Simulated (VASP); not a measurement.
Li4CuP2O8 (a cell with a defect), 15 atoms in the cell. The cell holds a defect, 15 atoms: a = 4.975 Å, b = 6.217 Å, c = 5.308 Å, α = 90.00°, β = 90.35°, γ = 90.00°. 

```yaml
Program: VASP 6.6.1
Task: single point
Functional: LDA
Potentials_or_basis: VASP PAW LDA potentials, release 64 (Li_sv, Cu, P, O)
Cutoff: 520 eV
k_mesh: 2 × 2 × 2
Occupations: fermi-dirac, width 0.05 eV
Spin: no spin polarisation
Dipole_correction: no
Charge: -1
Further_INCAR_settings: LREAL = Auto; ALGO = Fast; EDIFF = 1e-06; NBANDS = 54; NELECT = 82.0
```

Potentials or basis: VASP PAW LDA potentials, release 64 (Li_sv, Cu, P, O).

Launch:

```console
$ cat potpaw_LDA.64/Li_sv/POTCAR potpaw_LDA.64/Cu/POTCAR potpaw_LDA.64/P/POTCAR potpaw_LDA.64/O/POTCAR > POTCAR
$ mpirun -np 1 vasp_std > vasp.out
```

Hardware: 1 thread of Intel(R) Xeon(R) Platinum 8559C (Emerald Rapids) (shared host).

Task: How long does it take, and how much memory?

Result: It took 4.3 min on 1 thread of Intel(R) Xeon(R) Platinum 8559C (Emerald Rapids) (shared host), peak memory 0.24 GiB. Counts: scf iterations 46, k points 8.
